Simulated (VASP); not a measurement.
**GW on SnS2 (Berndtite-2T)**

Aim: the quasiparticle gap of SnS2 (Berndtite-2T), and what it costs to get it. The cell is of the CdI2 type, one of the forms listed for this formula. The start is a cell from a database of measured crystal structures.

Calculated with VASP 6.6.1; PBE; plane waves and PAW (Sn_d_GW, S_GW), in the first sound run; inputs show where later runs differ.

The database entry behind the starting cell differs from later determinations by our own check (c about 0.5 % short), so it need not match the best structure at ambient conditions.

## 1. Starting point

It takes space group P-3m1 (No. 164, trigonal). The conventional cell has a = 3.639 Å, b = 3.639 Å, c = 5.868 Å, α = 90.00°, β = 90.00°, γ = 120.00°. Sn has 6 S at 2.56 Å nearest. S has 3 Sn at 2.56 Å nearest. Farther neighbours and most contacts between anions are not listed.

## 2. Ground state

The orbitals come from a self-consistent PBE run with a tight EDIFF and a narrow smearing. KPOINTS_OPT adds the bands along a path, which shows whether the mesh holds the band edges.

INCAR

```
SYSTEM = SnS2
PREC = Accurate
ENCUT = 300
EDIFF = 1E-08
NELM = 100
ISMEAR = 0
SIGMA = 0.01
LREAL = .FALSE.
ALGO = Normal
GGA = PE
NBANDS = 19
LORBIT = 11
LWAVE = .TRUE.
LCHARG = .FALSE.
KPAR = 8
```

POSCAR

```
SnS2
1.0
    3.6390000000      0.0000000000      0.0000000000
   -1.8195000000      3.1514664444      0.0000000000
    0.0000000000      0.0000000000      5.8680000000
Sn S
1 2
Direct
    0.0000000000      0.0000000000      0.0000000000
    0.3333333333      0.6666666667      0.2500000000
    0.6666666667      0.3333333333      0.7500000000
```

KPOINTS

```
Automatic mesh
0
Gamma
6 6 4
0 0 0
```

KPOINTS_OPT

```
Line mode
12
Line-mode
Reciprocal
  0.00000000   0.00000000   0.00000000 GAMMA
  0.50000000   0.00000000   0.00000000 M

  0.50000000   0.00000000   0.00000000 M
  0.33333333   0.33333333   0.00000000 K

  0.33333333   0.33333333   0.00000000 K
  0.00000000   0.00000000   0.00000000 GAMMA

  0.00000000   0.00000000   0.00000000 GAMMA
  0.00000000   0.00000000   0.50000000 A

  0.00000000   0.00000000   0.50000000 A
  0.50000000   0.00000000   0.50000000 L

  0.50000000   0.00000000   0.50000000 L
  0.33333333   0.33333333   0.50000000 H

  0.33333333   0.33333333   0.50000000 H
  0.00000000   0.00000000   0.50000000 A

  0.50000000   0.00000000   0.50000000 L
  0.50000000   0.00000000   0.00000000 M

  0.33333333   0.33333333   0.00000000 K
  0.33333333   0.33333333   0.50000000 H
```

The projector-augmented-wave data sets are Sn_d_GW and S_GW (PBE family, release 64).

The run is started by

```sh
mpirun -np 8 vasp_std
```

The program printed:

```text
[banner, memory and clock lines left out]
running    8 mpi-ranks, on    1 nodes
 distrk:  each k-point on    1 cores,    8 groups
 distr:  one band on    1 cores,    1 groups

 POSCAR found type information on POSCAR SnS
 POSCAR found :  2 types and       3 ions
|                                                                             |
|           W    W    AA    RRRRR   N    N  II  N    N   GGGG   !!!           |
|           W    W   A  A   R    R  NN   N  II  NN   N  G    G  !!!           |
|           W    W  A    A  R    R  N N  N  II  N N  N  G       !!!           |
|           W WW W  AAAAAA  RRRRR   N  N N  II  N  N N  G  GGG   !            |
|           WW  WW  A    A  R   R   N   NN  II  N   NN  G    G                |
|           W    W  A    A  R    R  N    N  II  N    N   GGGG   !!!           |
|                                                                             |
|     For optimal performance we recommend to set                             |
|       NCORE = 2 up to number-of-cores-per-socket                            |
|     NCORE specifies how many cores store one orbital (NPAR=cpu/NCORE).      |
|     This setting can greatly improve the performance of VASP for DFT.       |
|     The default, NCORE=1 might be grossly inefficient on modern             |
|     multi-core architectures or massively parallel machines. Do your        |
|     Unfortunately you need to use the default for GW and RPA                |
|     calculations (for HF NCORE is supported but not extensively tested      |
|     yet).                                                                   |
|                                                                             |

 LDA part: xc-table for (Slater+PW92), standard interpolation
 POSCAR, INCAR and KPOINTS ok, starting setup
 FFT: planning ... GRIDC
 FFT: planning ... GRID_SOFT
 FFT: planning ... GRID
 WAVECAR not read
 entering main loop
       N       E                     dE             d eps       ncg     rms          rms(c)
DAV:   1     0.144809933433E+03    0.14481E+03   -0.87937E+03  1294   0.375E+03
DAV:   2    -0.115156689238E+01   -0.14596E+03   -0.14021E+03  1517   0.657E+02
DAV:   3    -0.132907743382E+02   -0.12139E+02   -0.12062E+02  1490   0.107E+02
DAV:   4    -0.136118523527E+02   -0.32108E+00   -0.32061E+00  1591   0.139E+01
DAV:   5    -0.136236954680E+02   -0.11843E-01   -0.11841E-01  1434   0.212E+00    0.908E+00
DAV:   6    -0.131270638598E+02    0.49663E+00   -0.10214E+00  1525   0.308E+01    0.564E+00
DAV:   7    -0.130896846324E+02    0.37379E-01   -0.27508E-01  1328   0.649E+00    0.215E+00
DAV:   8    -0.130898272840E+02   -0.14265E-03   -0.30298E-02  1256   0.458E+00    0.147E-01
DAV:   9    -0.130893370632E+02    0.49022E-03   -0.51648E-03  1320   0.172E+00    0.786E-02
DAV:  10    -0.130894735269E+02   -0.13646E-03   -0.87279E-04  1550   0.225E-01    0.307E-02
DAV:  11    -0.130894700854E+02    0.34415E-05   -0.66404E-05  1428   0.732E-02    0.113E-02
DAV:  12    -0.130894788239E+02   -0.87385E-05   -0.13045E-05  1098   0.434E-02    0.401E-03
DAV:  13    -0.130894787741E+02    0.49798E-07   -0.20418E-06  1482   0.252E-02    0.182E-03
DAV:  14    -0.130894787903E+02   -0.16159E-07   -0.32701E-07  1102   0.470E-03    0.524E-04
DAV:  15    -0.130894787441E+02    0.46183E-07   -0.42627E-08  1266   0.385E-03    0.103E-04
DAV:  16    -0.130894787351E+02    0.89749E-08   -0.41213E-09   743   0.655E-04
   1 F= -.13089479E+02 E0= -.13089479E+02  d E =-.140287E-71
 Start KPOINTS_OPT (optional k-point list driver)
k-point batch [1-24\108]
       N       E                     dE             ncg
DAV:   1    -0.752444760221E+03   -0.13346E+05     1270
DAV:   2    -0.422199350478E+04   -0.34695E+04     1512
DAV:   3    -0.451564069868E+04   -0.29365E+03     1450
DAV:   4    -0.452378891221E+04   -0.81482E+01     1616
DAV:   5    -0.452417753840E+04   -0.38863E+00     1426
DAV:   6    -0.452419455467E+04   -0.17016E-01     1656
DAV:   7    -0.452419477350E+04   -0.21883E-03     1338
DAV:   8    -0.452419478276E+04   -0.92658E-05     1546
DAV:   9    -0.452419478304E+04   -0.27298E-06     1400
DAV:  10    -0.452419478305E+04   -0.12747E-07     1093
DAV:  11    -0.452419478305E+04   -0.45475E-11      908
[...]
k-point batch [97-108\108]
       N       E                     dE             ncg
DAV:   1     0.789479657143E+04   -0.91686E+04      613
DAV:   2     0.615449842963E+04   -0.17403E+04      743
DAV:   3     0.600332799433E+04   -0.15117E+03      761
DAV:   4     0.599935633721E+04   -0.39717E+01      818
DAV:   5     0.599916461318E+04   -0.19172E+00      736
DAV:   6     0.599916061119E+04   -0.40020E-02      823
DAV:   7     0.599916054917E+04   -0.62022E-04      696
DAV:   8     0.599916054690E+04   -0.22677E-05      837
DAV:   9     0.599916054684E+04   -0.65355E-07      688
DAV:  10     0.599916054684E+04   -0.20227E-08      544
 writing wavefunctions
```

The job ended after 7.4 s (8 MPI ranks of Intel Xeon 6975P-C (Granite Rapids), shared host; peak memory 1.4 GiB; 44 s of CPU time).

The logs omit lines about the potential files and the build; timing stands in the text.

From OUTCAR (step 2):

```text
ion  position               nearest neighbor table
   1  0.000  0.000  0.000-   2 2.56   3 2.56   3 2.56   2 2.56   3 2.56   2 2.56
   2  0.333  0.667  0.250-   1 2.56   1 2.56   1 2.56
   3  0.667  0.333  0.750-   1 2.56   1 2.56   1 2.56

  LATTYP: Found a hexagonal cell.
 ALAT       =     3.6390000000
 C/A-ratio  =     1.6125309151

 Subroutine GETGRP returns: Found 12 space group operations
 (whereof 12 operations were pure point group operations)

The static configuration has the point symmetry D_3d.

 Found     24 irreducible k-points:

   k-points           NKPTS =     24   k-points in BZ     NKDIM =     24   number of bands    NBANDS=     19

   dimension x,y,z NGX =    24 NGY =   24 NGZ =   36
   dimension x,y,z NGXF=    48 NGYF=   48 NGZF=   72

   ENCUT  =  300.0 eV  22.05 Ry    4.70 a.u.   5.14  5.14  8.29*2*pi/ulx,y,z

   NELECT =      26.0000    total number of electrons

 k-points in reciprocal lattice and weights: Automatic mesh
   0.00000000  0.00000000  0.00000000       0.007
   0.16666667  0.00000000  0.00000000       0.042
   0.33333333  0.00000000  0.00000000       0.042
   0.50000000  0.00000000  0.00000000       0.021
   0.16666667  0.16666667  0.00000000       0.042
   0.33333333  0.16666667  0.00000000       0.083
   0.33333333  0.33333333  0.00000000       0.014
   0.00000000  0.00000000  0.25000000       0.014
   0.16666667  0.00000000  0.25000000       0.042
[...]
0.33333333  0.16666667  0.50000000       0.083
   0.33333333  0.33333333  0.50000000       0.014

 average (electrostatic) potential at core
       1 -76.3422       2 -89.9110       3 -89.9110

 E-fermi :   3.9955

 k-point     1 :       0.0000    0.0000    0.0000
  band No.  band energies     occupation
    ...
      9       3.2092      2.00000
     10       3.2092      2.00000
     11       3.4919      2.00000
     12       3.4919      2.00000
     13       3.8709      2.00000
     14       5.8345      0.00000
     15       7.5158      0.00000
     16       9.3026      0.00000
     17       9.3026      0.00000
     18      12.7922      0.00000
    ...

 k-point     2 :       0.1667    0.0000    0.0000
  band No.  band energies     occupation
    ...
      9       1.3259      2.00000
     10       2.4389      2.00000
     11       2.4602      2.00000
     12       3.7307      2.00000
     13       3.8255      2.00000
     14       6.7751      0.00000
     15       8.3445      0.00000
     16       9.3788      0.00000
     17       9.7903      0.00000
     18      11.7480      0.00000
    ...

 k-point     3 :       0.3333    0.0000    0.0000
  band No.  band energies     occupation
    ...
      9      -0.1231      2.00000
     10       1.1384      2.00000
     11       1.6075      2.00000
     12       3.3914      2.00000
     13       3.6473      2.00000
     14       5.9995      0.00000
     15       8.5704      0.00000
     16      10.0826      0.00000
     17      10.1945      0.00000
     18      11.1114      0.00000
    ...

  Total        1.6100094      1.6100094      1.4015315     -0.0000000      0.0000000      0.0000000
  in kB       38.3313527     38.3313527     33.3678789     -0.0000000      0.0000000      0.0000000
  external PRESSURE =      36.6768614 kB  Pullay stress =       0.0000000 kB

  energy-cutoff  :      300.00
  volume of cell :       67.30
      direct lattice vectors                 reciprocal lattice vectors
     3.639000000  0.000000000  0.000000000     0.274800769  0.158656298  0.000000000
    -1.819500000  3.151466444  0.000000000     0.000000000  0.317312596  0.000000000
     0.000000000  0.000000000  5.868000000     0.000000000  0.000000000  0.170415815

 POSITION                                       TOTAL-FORCE (eV/Angst)
 -----------------------------------------------------------------------------------
      0.00000      0.00000      0.00000        -0.000000      0.000000      0.000000
     -0.00000      2.10098      1.46700         0.000000     -0.000000      0.248876
      1.81950      1.05049      4.40100        -0.000000      0.000000     -0.248876
 -----------------------------------------------------------------------------------
    total drift:                               -0.000000      0.000000      0.000000

  FREE ENERGIE OF THE ION-ELECTRON SYSTEM (eV)
  ---------------------------------------------------
  free  energy   TOTEN  =       -13.0894787351 eV

  energy  without entropy=      -13.0894787351  energy(sigma->0) =      -13.08947874

 total charge
# of ion       s       p       d       f       tot
--------------------------------------------------
    1        0.974   0.988  10.243   0.054  12.258
    2        1.365   2.319   0.031   0.000   3.715
    3        1.365   2.319   0.031   0.000   3.715
--------------------------------------------------
tot          3.704   5.625  10.305   0.054  19.688

[... 3 further parts left out ...]
```

Numbers from this step:

| Item | Value |
| --- | --- |
| free energy (TOTEN) | -13.09 eV |
| Fermi energy | 3.995 eV |
| pressure | 3.668 GPa |
| least gap on mesh and path | 1.417 eV |
| least direct gap on mesh and path | 1.940 eV |

The highest empty bands on the path are converged less tightly, to about 0.1 eV. Electronic bands along the path, in eV, zero at the valence-band top; v1 is the highest filled band, c1 the lowest empty one:

| point | v4 | v3 | v2 | v1 | c1 | c2 | c3 | c4 |
| --- | --- | --- | --- | --- | --- | --- | --- | --- |
| Γ | -0.67 | -0.39 | -0.39 | -0.01 | 1.95 | 3.63 | 5.42 | 5.42 |
| 0.45 of the way | -2.01 | -1.78 | -0.16 | -0.15 | 2.73 | 4.64 | 6.11 | 6.12 |
| M | -2.78 | -2.60 | -1.06 | -0.31 | 1.71 | 4.46 | 5.92 | 6.11 |
| 0.45 of the way | -3.15 | -2.73 | -1.10 | -1.10 | 2.08 | 5.61 | 5.97 | 6.71 |
| K | -3.60 | -3.26 | -1.44 | -1.44 | 2.03 | 6.97 | 6.97 | 7.74 |
| 0.45 of the way | -3.43 | -1.49 | -1.34 | -0.24 | 2.69 | 5.87 | 5.96 | 6.53 |
| Γ | -0.67 | -0.39 | -0.39 | -0.01 | 1.95 | 3.63 | 5.42 | 5.42 |
| 0.55 of the way | -0.73 | -0.73 | -0.30 | -0.30 | 2.72 | 3.69 | 5.27 | 5.27 |
| A | -0.76 | -0.76 | -0.25 | -0.25 | 3.11 | 3.72 | 5.16 | 5.16 |
| 0.55 of the way | -1.86 | -1.70 | -1.27 | -0.46 | 2.21 | 5.12 | 6.25 | 6.53 |
| L | -2.43 | -1.84 | -0.76 | -0.67 | 1.49 | 4.67 | 5.53 | 6.36 |
| 0.55 of the way | -3.60 | -2.73 | -0.57 | -0.39 | 2.48 | 5.23 | 5.82 | 6.41 |
| H | -4.13 | -3.64 | -0.37 | -0.37 | 3.07 | 5.36 | 5.36 | 7.09 |
| 0.45 of the way | -2.83 | -1.93 | -0.80 | -0.80 | 2.75 | 5.38 | 6.38 | 6.39 |
| A | -0.76 | -0.76 | -0.25 | -0.25 | 3.11 | 3.72 | 5.16 | 5.16 |
| jump to L | -2.43 | -1.84 | -0.76 | -0.67 | 1.49 | 4.67 | 5.53 | 6.36 |
| 0.55 of the way | -2.53 | -2.45 | -0.77 | -0.46 | 1.48 | 4.53 | 6.23 | 6.44 |
| M | -2.78 | -2.60 | -1.06 | -0.31 | 1.71 | 4.46 | 5.92 | 6.11 |
| jump to K | -3.60 | -3.26 | -1.44 | -1.44 | 2.03 | 6.97 | 6.97 | 7.74 |
| 0.45 of the way | -3.86 | -3.43 | -0.97 | -0.97 | 2.44 | 6.21 | 6.21 | 7.47 |
| H | -4.13 | -3.64 | -0.37 | -0.37 | 3.07 | 5.36 | 5.36 | 7.09 |

Of the projections kept (Sn, S), the largest for each band there; the rest of the weight can lie on other orbitals:

| point | v4 | v3 | v2 | v1 | c1 | c2 | c3 | c4 |
| --- | --- | --- | --- | --- | --- | --- | --- | --- |
| Γ | S 0.79 | S 0.89 | S 0.89 | S 0.90 | S 0.51 | Sn 0.60 | Sn 0.72 | Sn 0.72 |
| M | S 0.78 | S 0.68 | S 0.86 | S 0.90 | Sn 0.52 | Sn 0.56 | S 0.63 | Sn 0.59 |
| K | S 0.69 | S 0.64 | S 0.90 | S 0.90 | S 0.51 | S 0.62 | S 0.62 | Sn 0.51 |
| Γ | S 0.79 | S 0.89 | S 0.89 | S 0.90 | S 0.51 | Sn 0.60 | Sn 0.72 | Sn 0.72 |
| A | S 0.80 | S 0.80 | S 0.89 | S 0.89 | S 0.53 | Sn 0.62 | Sn 0.74 | Sn 0.74 |
| L | S 0.67 | S 0.76 | S 0.88 | S 0.90 | Sn 0.52 | S 0.62 | Sn 0.61 | S 0.51 |

The electronic bands as a text plot (rows in eV, shown from -7.2 to 5.2 only):

```
    4.9 |    +             ++        ++++++++        +  ++
    4.4 |  ++ ++++                  +                 +   +++
    3.9 |++                  +++++++                   ++
    3.4 |                          ++                  ++
    2.8 |  ++            ++++    ++  +       ++++++++++        ++
    2.3 |++  +     +  +++    + ++     ++                     ++
    1.8 |     +++++ ++        +         ++ ++              ++
    1.3 |                                 +              ++
    0.8 |
    0.3 |                    *
   -0.3 |*********      ****************    ******    *** ***   *
   -0.8 |**   *** *    *   **********   ******   ***********  **
   -1.3 | **     ******  **      *  ****             **     **
   -1.8 |   **      * ***   *     **********       ** ****
   -2.3 |  * ****          **        *  *** *     * **   ***
   -2.8 |     ******* **  **          *    * *   * * *     **
   -3.4 |   *      ********            *    * * *** *        ***
   -3.9 |    **    ** ***                    **** **         ****
   -4.4 |      ****               **    **   ** **     **  **
   -4.9 |                        *  **    ***        **  **
   -5.4 |****              ******     **            *
   -5.9 |    *           **                        *
   -6.5 |     **        *               *        **
   -7.0 |       ********                 ********        ********
         Γ      M    K        Γ   A       L    H       A|L M|K  H
```

The cell has a gap of 1.42 eV on mesh and path and a pressure of +3.7 GPa, which holds the misfit of the given cell and coordinates with this functional, and any error of cutoff, mesh and data sets. Spin-orbit coupling is left out, which can shift or reorder these edges. Forces of up to 0.25 eV/Å remain in these settings.

## 3. Empty bands, functional PBE

The next step needs empty bands that the ground-state run didn't converge, so the Hamiltonian is diagonalised exactly for NBANDS bands, in a single step. LOPTICS writes the k-derivatives of the orbitals (WAVEDER), which give the long-wavelength limit of the screening.

INCAR

```
SYSTEM = SnS2
PREC = Accurate
ENCUT = 300
ISMEAR = 0
SIGMA = 0.01
LREAL = .FALSE.
GGA = PE
NBANDS = 440
ALGO = Exact
NELM = 1
LWAVE = .TRUE.
LCHARG = .FALSE.
LOPTICS = .TRUE.
NEDOS = 1000
CSHIFT = 0.1
```

POSCAR is that of step 2.

KPOINTS is that of step 2.

The run is started by

```sh
mpirun -np 8 vasp_std
```

The program printed:

```text
[banner, memory and clock lines left out]
running    8 mpi-ranks, on    1 nodes
 distrk:  each k-point on    8 cores,    1 groups
 distr:  one band on    1 cores,    8 groups

 POSCAR found type information on POSCAR SnS
 POSCAR found :  2 types and       3 ions
 [... a notice as in an earlier step ...]

 LDA part: xc-table for (Slater+PW92), standard interpolation
 found WAVECAR, reading the header
  number of bands has changed, file:    19 present:   440
  trying to continue reading WAVECAR, but it might fail
 POSCAR, INCAR and KPOINTS ok, starting setup
 FFT: planning ... GRIDC
 FFT: planning ... GRID_SOFT
 FFT: planning ... GRID
 reading WAVECAR
 random initialization beyond band           19
 the WAVECAR file was read successfully
 initial charge from wavefunction
 entering main loop
       N       E                     dE             d eps       ncg     rms          rms(c)
DIA:   1    -0.130894787496E+02   -0.13089E+02    0.00000E+00     0   0.000E+00
   1 F= -.13089479E+02 E0= -.13089479E+02  d E =-.549316E-96
 writing wavefunctions
 optical routines
 imaginary and real dielectric function
 recalculating local potential from charge density
 direction            1
 direction            2
 direction            3
```

Elapsed: 7.6 s, on 8 MPI ranks; peak memory 1.5 GiB.

Parts of OUTCAR (step 3):

```text
The static configuration has the point symmetry D_3d.

 Found     24 irreducible k-points:

   k-points           NKPTS =     24   k-points in BZ     NKDIM =     24   number of bands    NBANDS=    440

   NELECT =      26.0000    total number of electrons

 E-fermi :   4.0163

 k-point     2 :       0.1667    0.0000    0.0000
  band No.  band energies     occupation
    ...
      9       1.3260      2.00000
     10       2.4389      2.00000
     11       2.4602      2.00000
     12       3.7307      2.00000
     13       3.8255      2.00000
     14       6.7751      0.00000
     15       8.3445      0.00000
     16       9.3788      0.00000
     17       9.7903      0.00000
     18      11.7480      0.00000
    ...

 k-point     3 :       0.3333    0.0000    0.0000
  band No.  band energies     occupation
    ...
      9      -0.1230      2.00000
     10       1.1384      2.00000
     11       1.6075      2.00000
     12       3.3914      2.00000
     13       3.6473      2.00000
     14       5.9995      0.00000
     15       8.5704      0.00000
     16      10.0826      0.00000
     17      10.1945      0.00000
     18      11.1114      0.00000
    ...

  Total        1.6102457      1.6102457      1.4017694     -0.0000000      0.0000000      0.0000000
  in kB       38.3369787     38.3369787     33.3735424     -0.0000000      0.0000000      0.0000000
  external PRESSURE =      36.6824999 kB  Pullay stress =       0.0000000 kB

 POSITION                                       TOTAL-FORCE (eV/Angst)
 -----------------------------------------------------------------------------------
      0.00000      0.00000      0.00000         0.000000      0.000000      0.000000
     -0.00000      2.10098      1.46700        -0.000000     -0.000000      0.248861
      1.81950      1.05049      4.40100        -0.000000      0.000000     -0.248861
 -----------------------------------------------------------------------------------
    total drift:                               -0.000000      0.000000      0.000000

  FREE ENERGIE OF THE ION-ELECTRON SYSTEM (eV)
  ---------------------------------------------------
  free  energy   TOTEN  =       -13.0894787496 eV

  energy  without entropy=      -13.0894787496  energy(sigma->0) =      -13.08947875

 plasma frequency squared (from intraband transitions) (eV^2)
  --------------------------------------------------------------------------------------
       0.000       0.000       0.000
       0.000       0.000       0.000
       0.000       0.000       0.000

[... 12 parts as in an earlier step ...]
```

The gap is read on the k-mesh alone, so it is an upper bound where the band edges lie off the mesh.

A gap read on the k-mesh alone can miss the band edges.

This step gave:

| Quantity | Value |
| --- | --- |
| gap on the k-mesh | 1.462 eV |
| least direct gap on the k-mesh | 1.941 eV |

WAVECAR now holds 440 bands for 26 electrons. Its independent-particle dielectric tensor has xx, yy, zz = 9.5, 9.5, 8.5 on this mesh, which isn't tested for convergence in mesh or bands and lacks local fields.

(Part 1 of 4 ends here.)

[Lines on the potential files, build, host, timing and source positions are cut from VASP's logs without a mark.]

[Logs are printed without paths, hosts, clocks, repeated set-up lines and the standing remarks that a program may print on its own settings, such as how far it seeks lower states.]

[Hosts, paths, dates, database ids (printed as entryN), source tags and the programs' standing remarks are cut or masked in the printed files.]

[Pressures printed for these runs are not shown converged in the cutoff: they can be off by several GPa and have the wrong sign.]

[In band tables of VASP the shares of atoms and orbitals are scaled to a sum of 1 inside the atoms' spheres.]
